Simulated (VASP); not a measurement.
# La2MgSnO6 (R-3) in VASP: single point with PBEsol

Aim: the single point of La2MgSnO6 with PBEsol.

Everything below comes from runs of VASP 6.6.1. Logs are shortened: lines on timing, memory, paths and dates and some standing lists are left out, and cuts for length are marked.

### Step 1. The structure

The structure is trigonal, space group R-3 (No. 148). The conventional cell has a = 5.754 Å, b = 5.754 Å, c = 13.884 Å, α = 90.00°, β = 90.00°, γ = 120.00°. Around La (site symmetry 3) lie 3 O at 2.37 Å. Mg (site symmetry -3) is surrounded by 6 O at 2.09 Å. Sn (site symmetry -3) has 6 O at 2.08 Å as nearest neighbours. O (site symmetry 1) is surrounded by 1 Sn at 2.08 Å and 1 Mg at 2.09 Å and 1 La at 2.37 Å.

The cell comes from a database or a generator and needn't be the stable form of this composition.

### Step 2. Single point, PBEsol

The input, INCAR:

```
SYSTEM = La2MgSnO6
PREC = Accurate ; ENCUT = 520
EDIFF = 1E-6 ; ISMEAR = 0
SIGMA = 0.01 ; LREAL = .False.
LASPH = .True. ; NELM = 80
ALGO = Normal ; ISIF = 2
LWAVE = .False. ; LCHARG = .True.
GGA = PS ; LELF = .True.
LVHAR = .True. ; NBANDS = 48
```

The input, KPOINTS:

```
regular mesh
0
Gamma
  4 4 4
  0 0 0
```

The input, POSCAR:

```
La2MgSnO6
1.0
    2.8767860000      1.6609130000      4.6281090000
   -2.8767860000      1.6609130000      4.6281090000
    0.0000000000     -3.3218260000      4.6281090000
La Mg Sn O
2 1 1 6
Direct
    0.7511320000      0.7511320000      0.7511320000
    0.2488680000      0.2488680000      0.2488680000
    0.5000000000      0.5000000000      0.5000000000
    0.0000000000      0.0000000000      0.0000000000
    0.7531730000      0.3368490000      0.1614170000
    0.1614170000      0.7531730000      0.3368490000
    0.3368490000      0.1614170000      0.7531730000
    0.2468270000      0.6631510000      0.8385830000
    0.6631510000      0.8385830000      0.2468270000
    0.8385830000      0.2468270000      0.6631510000
```

Potentials or basis: VASP PAW PBE potentials, release 64 (La, Mg, Sn_d, O).

The run is started by

```console
> cat potpaw_PBE.64/La/POTCAR potpaw_PBE.64/Mg/POTCAR potpaw_PBE.64/Sn_d/POTCAR potpaw_PBE.64/O/POTCAR > POTCAR
> mpirun -np 1 vasp_std > vasp.out
```

OUTCAR:

```text
SYSTEM = La2MgSnO6
   PREC = Accurate
   ENCUT = 520
   EDIFF = 1E-6
   ISMEAR = 0
   LREAL = .False.
   LASPH = .True.
   NELM = 80
   ISIF = 2
   GGA = PS

 ion  position               nearest neighbor table
   1  0.751  0.751  0.751-   6 2.37   5 2.37   7 2.37   4 3.46   3 3.49   3 3.51   3 3.51   3 3.51
                             4 3.52   4 3.52   4 3.52
   2  0.249  0.249  0.249-  10 2.37   8 2.37   9 2.37   4 3.46   3 3.49   3 3.51   3 3.51   3 3.51
                             4 3.52   4 3.52   4 3.52
   3  0.500  0.500  0.500-   7 2.09   9 2.09   8 2.09   5 2.09   6 2.09  10 2.09   1 3.49   2 3.49
                             2 3.51   1 3.51   2 3.51   2 3.51   1 3.51   1 3.51
   4  0.000  0.000  0.000-   7 2.08   9 2.08   6 2.08  10 2.08   5 2.08   8 2.08   1 3.46   2 3.46
                             1 3.52   2 3.52   1 3.52   1 3.52   2 3.52   2 3.52
   5  0.753  0.337  0.161-   4 2.08   3 2.09   1 2.37
   6  0.161  0.753  0.337-   4 2.08   3 2.09   1 2.37
   7  0.337  0.161  0.753-   4 2.08   3 2.09   1 2.37
   8  0.247  0.663  0.839-   4 2.08   3 2.09   2 2.37
   9  0.663  0.839  0.247-   4 2.08   3 2.09   2 2.37
  10  0.839  0.247  0.663-   4 2.08   3 2.09   2 2.37

  LATTYP: Found a trigonal (rhomboedric) cell.
 ALAT       =     5.6968344367
 COS(alpha) =     0.4899909147

  Lattice vectors:

 A1 = (   2.8767860000,   1.6609130000,   4.6281090000)
 A2 = (  -2.8767860000,   1.6609130000,   4.6281090000)
 A3 = (   0.0000000000,  -3.3218260000,   4.6281090000)

Analysis of symmetry for initial positions (statically):
=====================================================================
 Subroutine PRICEL returns:
 Original cell was already a primitive cell.

 Routine SETGRP: Setting up the symmetry group for a
 trigonal (rhombohedral) supercell.

 Subroutine GETGRP returns: Found  6 space group operations
 (whereof  6 operations were pure point group operations)
 out of a pool of 12 trial point group operations.

The static configuration has the point symmetry S_6 .

Analysis of symmetry for dynamics (positions and initial velocities):
=====================================================================
 Subroutine PRICEL returns:
 Original cell was already a primitive cell.

 Routine SETGRP: Setting up the symmetry group for a
 trigonal (rhombohedral) supercell.

 Subroutine GETGRP returns: Found  6 space group operations
 (whereof  6 operations were pure point group operations)
 out of a pool of 12 trial point group operations.

The dynamic configuration has the point symmetry S_6 .

 Subroutine INISYM returns: Found  6 space group operations
 (whereof  6 operations are pure point group operations),
 and found     1 'primitive' translations

----------------------------------------------------------------------------------------

                                     Primitive cell

  volume of cell :     132.6812

  direct lattice vectors                    reciprocal lattice vectors
     2.876786000  1.660913000  4.628109000     0.173805073  0.100346416  0.072023657
    -2.876786000  1.660913000  4.628109000    -0.173805073  0.100346416  0.072023657
     0.000000000 -3.321826000  4.628109000     0.000000000 -0.200692832  0.072023657

  length of vectors
     5.696834437  5.696834437  5.696834287     0.213225265  0.213225265  0.213225280

  position of ions in fractional coordinates (direct lattice)
     0.751132000  0.751132000  0.751132000
     0.248868000  0.248868000  0.248868000
     0.500000000  0.500000000  0.500000000
     0.000000000  0.000000000  0.000000000
     0.753173000  0.336849000  0.161417000
     0.161417000  0.753173000  0.336849000
     0.336849000  0.161417000  0.753173000
     0.246827000  0.663151000  0.838583000
     0.663151000  0.838583000  0.246827000
     0.838583000  0.246827000  0.663151000

  ion indices of the primitive-cell ions
   primitive index   ion index
                 1           1
                 2           2
                 3           3
                 4           4
                 5           5
                 6           6
                 7           7
                 8           8
                 9           9
                10          10

----------------------------------------------------------------------------------------

 KPOINTS: regular mesh

Automatic generation of k-mesh.
 Grid dimensions read from file:
 generate k-points for:    4    4    4

 Generating k-lattice:

  Cartesian coordinates                     Fractional coordinates (reciprocal lattice)
     0.043451268  0.025086604  0.018005914     0.250000000  0.000000000  0.000000000
    -0.043451268  0.025086604  0.018005914     0.000000000  0.250000000  0.000000000
     0.000000000 -0.050173208  0.018005914     0.000000000  0.000000000  0.250000000

  Length of vectors
     0.053306316  0.053306316  0.053306320

  Shift w.r.t. Gamma in fractional coordinates (k-lattice)
     0.000000000  0.000000000  0.000000000

 Subroutine IBZKPT returns following result:
 ===========================================

 Found     14 irreducible k-points:

 Following reciprocal coordinates:
            Coordinates               Weight
  0.000000  0.000000  0.000000      1.000000
  0.250000  0.000000  0.000000      6.000000
  0.500000  0.000000  0.000000      3.000000
  0.250000  0.250000  0.000000      6.000000
  0.500000  0.250000  0.000000      6.000000
  0.500000  0.000000 -0.250000      6.000000
 -0.250000  0.250000  0.000000      6.000000
  0.500000  0.500000  0.000000      3.000000
  0.250000  0.250000  0.250000      2.000000
  0.500000  0.250000  0.250000      6.000000
 -0.250000  0.250000  0.250000      6.000000
  0.500000  0.500000  0.250000      6.000000
 -0.250000  0.500000  0.250000      6.000000
  0.500000  0.500000  0.500000      1.000000
   k-points           NKPTS =     14   k-points in BZ     NKDIM =     14   number of bands    NBANDS=     48
   number of dos      NEDOS =    301   number of ions     NIONS =     10
   total plane-waves  NPLWV =  74088
   dimension x,y,z NGX =    42 NGY =   42 NGZ =   42
   dimension x,y,z NGXF=    84 NGYF=   84 NGZF=   84
   ions per type =               2   1   1   6
   NGX,Y,Z   is equivalent  to a cutoff of  12.26, 12.26, 12.26 a.u.
   NGXF,Y,Z  is equivalent  to a cutoff of  24.51, 24.51, 24.51 a.u.
 SYSTEM =  La2MgSnO6
   PREC   = accura    normal or accurate (medium, high low for compatibility)
   ISTART =      0    job   : 0-new  1-cont  2-samecut
   ICHARG =      2    charge: 1-file 2-atom 10-const
   ISPIN  =      1    spin polarized calculation?
   LNONCOLLINEAR =      F non collinear calculations
   LSORBIT =      F    spin-orbit coupling
   LASPH  =      T    aspherical Exc in radial PAW
   ENCUT  =  520.0 eV  38.22 Ry    6.18 a.u.  10.59 10.59 10.59*2*pi/ulx,y,z
   NELM   =     80;   NELMIN=  2; NELMDL= -5     # of ELM steps
   EDIFF  = 0.1E-05   stopping-criterion for ELM
   LREAL  =      F    real-space projection
   EDIFFG = 0.1E-04   stopping-criterion for IOM
   NSW    =      0    number of steps for IOM
   IBRION =     -1    ionic relax: 0-MD 1-quasi-New 2-CG
   NFREE  =      0    steps in history (QN), initial steepest desc. (CG)
   ISIF   =      2    stress and relaxation
   ISYM   =      2    0-nonsym 1-usesym 2-fastsym
   POTIM  = 0.5000    time-step for ionic-motion
   TEBEG  =    0.0;   TEEND  =   0.0 temperature during run
   PSTRESS=    0.0 pullay stress
   NELECT =      74.0000    total number of electrons
   NUPDOWN=      -1.0000    fix difference up-down
   EMIN   =  10.00;   EMAX   =-10.00  energy-range for DOS
   EFERMI =   0.00;   METHOD = LEGACY
   ISMEAR =     0;   SIGMA  =   0.01  broadening in eV -4-tet -1-fermi 0-gaus
   EFERMI_NEDOS =   21; number of points for ismear=-14 and -15
   IALGO  =     38    algorithm
   IMIX   =      4    mixing-type and parameters
     AMIX     =   0.40;   BMIX     =  1.00
     AMIX_MAG =   1.60;   BMIX_MAG =  1.00
  volume/ion in A,a.u.               =      13.27        89.54
  Fermi-wavevector in a.u.,A,eV,Ry     =   1.347563  2.546524 24.707163  1.815925
  Thomas-Fermi vector in A             =   2.475303
   LORBIT       =      0    0 simple, 1 ext, 2 COOP (PROOUT), +10 PAW based schemes
   GGA     = PS    functional components
   LHFCALC =     F    Hartree Fock is set to
   AEXX    =    0.0000 exact exchange contribution
   IVDW    =     0    specifies the selected vdW correction
   LEPSILON=     F    determine dielectric tensor
   LRPA    =     F    only Hartree local field effects (RPA)
 non-spin polarized calculation
 Gauss-broadening in eV      SIGMA  =   0.01
  energy-cutoff  :      520.00
  volume of cell :      132.68
 maximum number of plane-waves:      3586
   NGX = 21   NGY = 21   NGZ = 21

 number of electron      74.0000005 magnetization

 Free energy of the ion-electron system (eV)
  ---------------------------------------------------
  ext. energy  EPLUGINS =         0.00000000
  ---------------------------------------------------
  free energy    TOTEN  =       -76.46430089 eV

  energy without entropy =      -76.46430089  energy(sigma->0) =      -76.46430089

 E-fermi :   5.8934     XC(G=0): -11.2613

 val. band max:        5.8060207096   @ k =   0.5000   0.0000   0.0000
 cond. band min:       9.6831087744   @ k =   0.0000   0.0000   0.0000
 fundamental gap:      3.8770880648
 Fermi energy:         5.8934100038

 k-point     1 :       0.0000    0.0000    0.0000
  band No.  band energies     occupation
      1     -24.2314      2.00000
      2     -24.1122      2.00000
      3     -14.0442      2.00000
      4     -14.0442      2.00000
      5     -13.5202      2.00000
      6     -13.4822      2.00000
[... 40 lines left out ...]
     47      10.8881      0.00000
     48      10.9176      0.00000
[... 661 lines left out ...]
     47      10.8597      0.00000
     48      10.8626      0.00000

------------------------ aborting loop because EDIFF is reached ----------------------------------------

  FORCE on cell =-STRESS in cart. coord.  units (eV):
  Direction    XX          YY          ZZ          XY          YZ          ZX
  --------------------------------------------------------------------------------------
  -------------------------------------------------------------------------------------
  Total       -4.2838285     -4.2838277     -4.6305528     -0.0000002     -0.0000000      0.0000000
  in kB      -51.7289177    -51.7289071    -55.9157500     -0.0000021     -0.0000000      0.0000000
  external PRESSURE =     -53.1245249 kB  Pullay stress =       0.0000000 kB

 VOLUME and BASIS-vectors are now :
 -----------------------------------------------------------------------------
  energy-cutoff  :      520.00
  volume of cell :      132.68
      direct lattice vectors                 reciprocal lattice vectors
     2.876786000  1.660913000  4.628109000     0.173805073  0.100346416  0.072023657
    -2.876786000  1.660913000  4.628109000    -0.173805073  0.100346416  0.072023657
     0.000000000 -3.321826000  4.628109000     0.000000000 -0.200692832  0.072023657

 POSITION                                       TOTAL-FORCE (eV/Angst)
 -----------------------------------------------------------------------------------
      0.00000      0.00000     10.42896         0.000000      0.000000     -0.026072
      0.00000      0.00000      3.45536         0.000000      0.000000      0.026072
      0.00000      0.00000      6.94216         0.000000      0.000000      0.000000
      0.00000      0.00000      0.00000         0.000000      0.000000      0.000000
      1.19768      1.27423      5.79180         0.054755      0.062669     -0.012331
     -1.70236      0.40010      5.79180        -0.081650      0.016085     -0.012331
      0.50468     -1.67433      5.79180         0.026896     -0.078754     -0.012331
     -1.19768     -1.27423      8.09253        -0.054755     -0.062669      0.012331
     -0.50468      1.67433      8.09253        -0.026896      0.078754      0.012331
      1.70236     -0.40010      8.09253         0.081650     -0.016085      0.012331
 -----------------------------------------------------------------------------------
    total drift:                                0.000000     -0.000000      0.000000

  FREE ENERGIE OF THE ION-ELECTRON SYSTEM (eV)
  ---------------------------------------------------
  free  energy   TOTEN  =       -76.4643008906 eV

  energy  without entropy=      -76.4643008906  energy(sigma->0) =      -76.46430089
```

Wall time 4.3 min (1 thread of Intel Xeon 6975P-C, shared host); peak memory 0.32 GiB.

Results:

```yaml
Free_energy: -76.4643 eV
Pressure: -5.3 GPa
Largest_force: 0.084 eV/Å
Band_gap_on_the_k_mesh: 3.88 eV, indirect (least direct gap 3.99 eV)
```

Forces in eV/Å, atoms in the order of the input:
```
La   0.000  0.000 -0.026
La   0.000  0.000  0.026
Mg   0.000  0.000  0.000
Sn   0.000  0.000  0.000
O    0.055  0.063 -0.012
O   -0.082  0.016 -0.012
O    0.027 -0.079 -0.012
O   -0.055 -0.063  0.012
O   -0.027  0.079  0.012
O    0.082 -0.016  0.012
```

Stress tensor (GPa, compression positive):
```
-5.17  0.00  0.00
 0.00 -5.17  0.00
 0.00  0.00 -5.59
```

Caveat: the PAW data sets were made with another functional, which shifts forces and pressure a little; spin-orbit coupling is left out, which moves the levels of the heavy elements. A k mesh can miss the band edges.
